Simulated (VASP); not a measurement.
## A VASP 6.6.1 single-point calculation on CaC₂

INCAR

```
ISMEAR = -5
NBANDS = 16
NELM = 120
LASPH = .TRUE.
EDIFF = 1E-7
IBRION = -1
SIGMA = 0.5
GGA = PE
LREAL = .FALSE.
PREC = Accurate
ENCUT = 520
ISIF = 2
LCHARG = .FALSE.
LWAVE = .FALSE.
NSW = 0
```

KPOINTS

```
KPOINTS created by Atomic Simulation Environment
0
Gamma
3 3 3
0 0 0
```

POSCAR

```
Ca C
 1.0000000000000000
    -1.9332544022000000    1.9332544022000000    3.1034102233000000
     1.9332544022000000   -1.9332544022000000    3.1034102233000000
     1.9332544022000000    1.9332544022000000   -3.1034102233000000
 Ca  C
   1   2
Cartesian
 -0.0000000000000000 -0.0000000000000000 -0.0000000000000000
  0.0000000000000000 -0.0000000000000000  3.7271585504904778
 -0.0000000000000000  0.0000000000000000  2.4796618961095218
```

The recommended PBE PAW datasets give the neutral cell 18 valence electrons.

Command

```
mpirun -np 1 vasp_std
```

OSZICAR

```
N       E                     dE             d eps       ncg     rms          rms(c)
DAV:   1     0.118074289080E+03    0.11807E+03   -0.93173E+03   192   0.109E+03
DAV:   2    -0.171776941221E+02   -0.13525E+03   -0.13119E+03   240   0.271E+02
DAV:   3    -0.227665542593E+02   -0.55889E+01   -0.55712E+01   264   0.548E+01
DAV:   4    -0.229962357368E+02   -0.22968E+00   -0.22957E+00   288   0.938E+00
DAV:   5    -0.229974640121E+02   -0.12283E-02   -0.12282E-02   256   0.808E-01    0.909E+00
DAV:   6    -0.204781128507E+02    0.25194E+01   -0.50096E+00   224   0.120E+01    0.435E+00
DAV:   7    -0.202679565782E+02    0.21016E+00   -0.15648E+00   248   0.636E+00    0.184E+00
DAV:   8    -0.202826549972E+02   -0.14698E-01   -0.27310E-01   240   0.323E+00    0.508E-01
DAV:   9    -0.202724378334E+02    0.10217E-01   -0.49842E-02   240   0.130E+00    0.142E-01
DAV:  10    -0.202733073973E+02   -0.86956E-03   -0.52286E-03   296   0.398E-01    0.843E-02
DAV:  11    -0.202734485704E+02   -0.14117E-03   -0.12732E-04   272   0.808E-02    0.444E-02
DAV:  12    -0.202734860324E+02   -0.37462E-04   -0.14646E-04   216   0.864E-02    0.580E-03
DAV:  13    -0.202734877240E+02   -0.16916E-05   -0.94983E-06   264   0.224E-02    0.483E-03
DAV:  14    -0.202734872743E+02    0.44972E-06   -0.62677E-07   272   0.544E-03    0.241E-03
DAV:  15    -0.202734869640E+02    0.31034E-06   -0.66325E-08   152   0.219E-03    0.385E-04
DAV:  16    -0.202734869420E+02    0.21968E-07   -0.14862E-08   112   0.108E-03
   1 F= -.20273487E+02 E0= -.20273487E+02  d E =0.000000E+00
```

Standard output (part)

```
POSCAR found type information on POSCAR CaC
 POSCAR found :  2 types and       3 ions
 LDA part: xc-table for (Slater+PW92), standard interpolation
 POSCAR, INCAR and KPOINTS ok, starting setup
 WAVECAR not read
 entering main loop
```

From OUTCAR

```
k-points           NKPTS =      6   k-points in BZ     NKDIM =      6   number of bands    NBANDS=     16

   NELECT =      18.0000    total number of electrons

   dimension x,y,z NGX =    32 NGY =   32 NGZ =   32
   dimension x,y,z NGXF=    64 NGYF=   64 NGZF=   64

  energy-cutoff  :      520.00
  volume of cell :       46.40
      direct lattice vectors                 reciprocal lattice vectors
    -1.933254402  1.933254402  3.103410223     0.000000000  0.258631249  0.161113087
     1.933254402 -1.933254402  3.103410223     0.258631249  0.000000000  0.161113087
     1.933254402  1.933254402 -3.103410223     0.258631249  0.258631249  0.000000000

 k-points in reciprocal lattice and weights: KPOINTS created by Atomic Simulation Env
   0.00000000  0.00000000  0.00000000       0.037
   0.33333333  0.00000000 -0.00000000       0.296
   0.33333333  0.33333333 -0.00000000       0.296
  -0.33333333  0.33333333  0.00000000       0.148
  -0.33333333  0.33333333  0.33333333       0.148
  -0.33333333 -0.33333333  0.33333333       0.074

 E-fermi :   1.6430

 k-point     1 :       0.0000    0.0000    0.0000
  band No.  band energies     occupation
      1     -37.1369      2.00000
      2     -18.1650      2.00000
      3     -18.1650      2.00000
      4     -18.0278      2.00000
      5     -11.2756      2.00000
      6      -1.0842      2.00000
      7      -0.5399      2.00000
      8       0.7155      2.00000
      9       0.7156      2.00000
     10       4.7754      0.00000
     11       4.7754      0.00000
     12       6.2287      0.00000
     13       6.8731      0.00000
     14       7.6472      0.00000
     15      11.2203      0.00000
     16      11.2203      0.00000

 k-point     2 :       0.3333    0.0000   -0.0000
  band No.  band energies     occupation
      1     -37.1280      2.00000
      2     -18.2898      2.00000
      3     -18.1652      2.00000
      4     -18.0614      2.00000
      5     -10.9172      2.00000
      6      -2.4250      2.00000
      7      -0.4506      2.00000
      8       0.0188      2.00000
      9       0.7052      2.00000
     10       5.8146      0.00000
     11       6.3064      0.00000
     12       7.4363      0.00000
     13       8.5314      0.00000
     14       9.1789      0.00000
     15       9.3994      0.00000
     16       9.6154      0.00000

 k-point     3 :       0.3333    0.3333   -0.0000
  band No.  band energies     occupation
      1     -37.1213      2.00000
      2     -18.2592      2.00000
      3     -18.2581      2.00000
      4     -18.0817      2.00000
      5     -10.8622      2.00000
      6      -2.2831      2.00000
      7      -0.7304      2.00000
      8      -0.3853      2.00000
      9       1.0900      2.00000
     10       5.1141      0.00000
     11       6.5623      0.00000
     12       8.1969      0.00000
     13       8.5639      0.00000
     14       9.5099      0.00000
     15       9.9070      0.00000
     16       9.9560      0.00000

 ...

  Total        0.4496524      0.4496524      3.3483575      0.0000000      0.0000000     -0.0000000
  in kB       15.5278147     15.5278147    115.6285835      0.0000000      0.0000000     -0.0000000
  external PRESSURE =      48.8947376 kB  Pullay stress =       0.0000000 kB

 POSITION                                       TOTAL-FORCE (eV/Angst)
 -----------------------------------------------------------------------------------
      0.00000      0.00000      0.00000        -0.000000     -0.000000      0.000000
      0.00000      0.00000      3.72716        -0.000000     -0.000000      0.722506
      0.00000      0.00000      2.47966         0.000000      0.000000     -0.722506
 -----------------------------------------------------------------------------------
    total drift:                               -0.000000     -0.000000      0.000000

  FREE ENERGIE OF THE ION-ELECTRON SYSTEM (eV)
  ---------------------------------------------------
  free  energy   TOTEN  =       -20.2734869420 eV

  energy  without entropy=      -20.2734869420  energy(sigma->0) =      -20.27348694
```

It converged. Results: gap between bands v and c on the k mesh 1.69 eV; least direct gap on the k mesh 2.84 eV; pressure 4.9 GPa; largest force 0.72 eV/Å. Band v is the last that the valence electrons fill when counted band by band, and c is the next.

These settings aren't sound, so the numbers aren't properties of the crystal.

On sound settings PBE gives a gap of 1.31 eV on its mesh and a pressure of 4.8 GPa for the intended cell.

The run took about 8.3 s on one core of a shared host (Intel Xeon Platinum 8488C) and held 0.16 GiB at most.
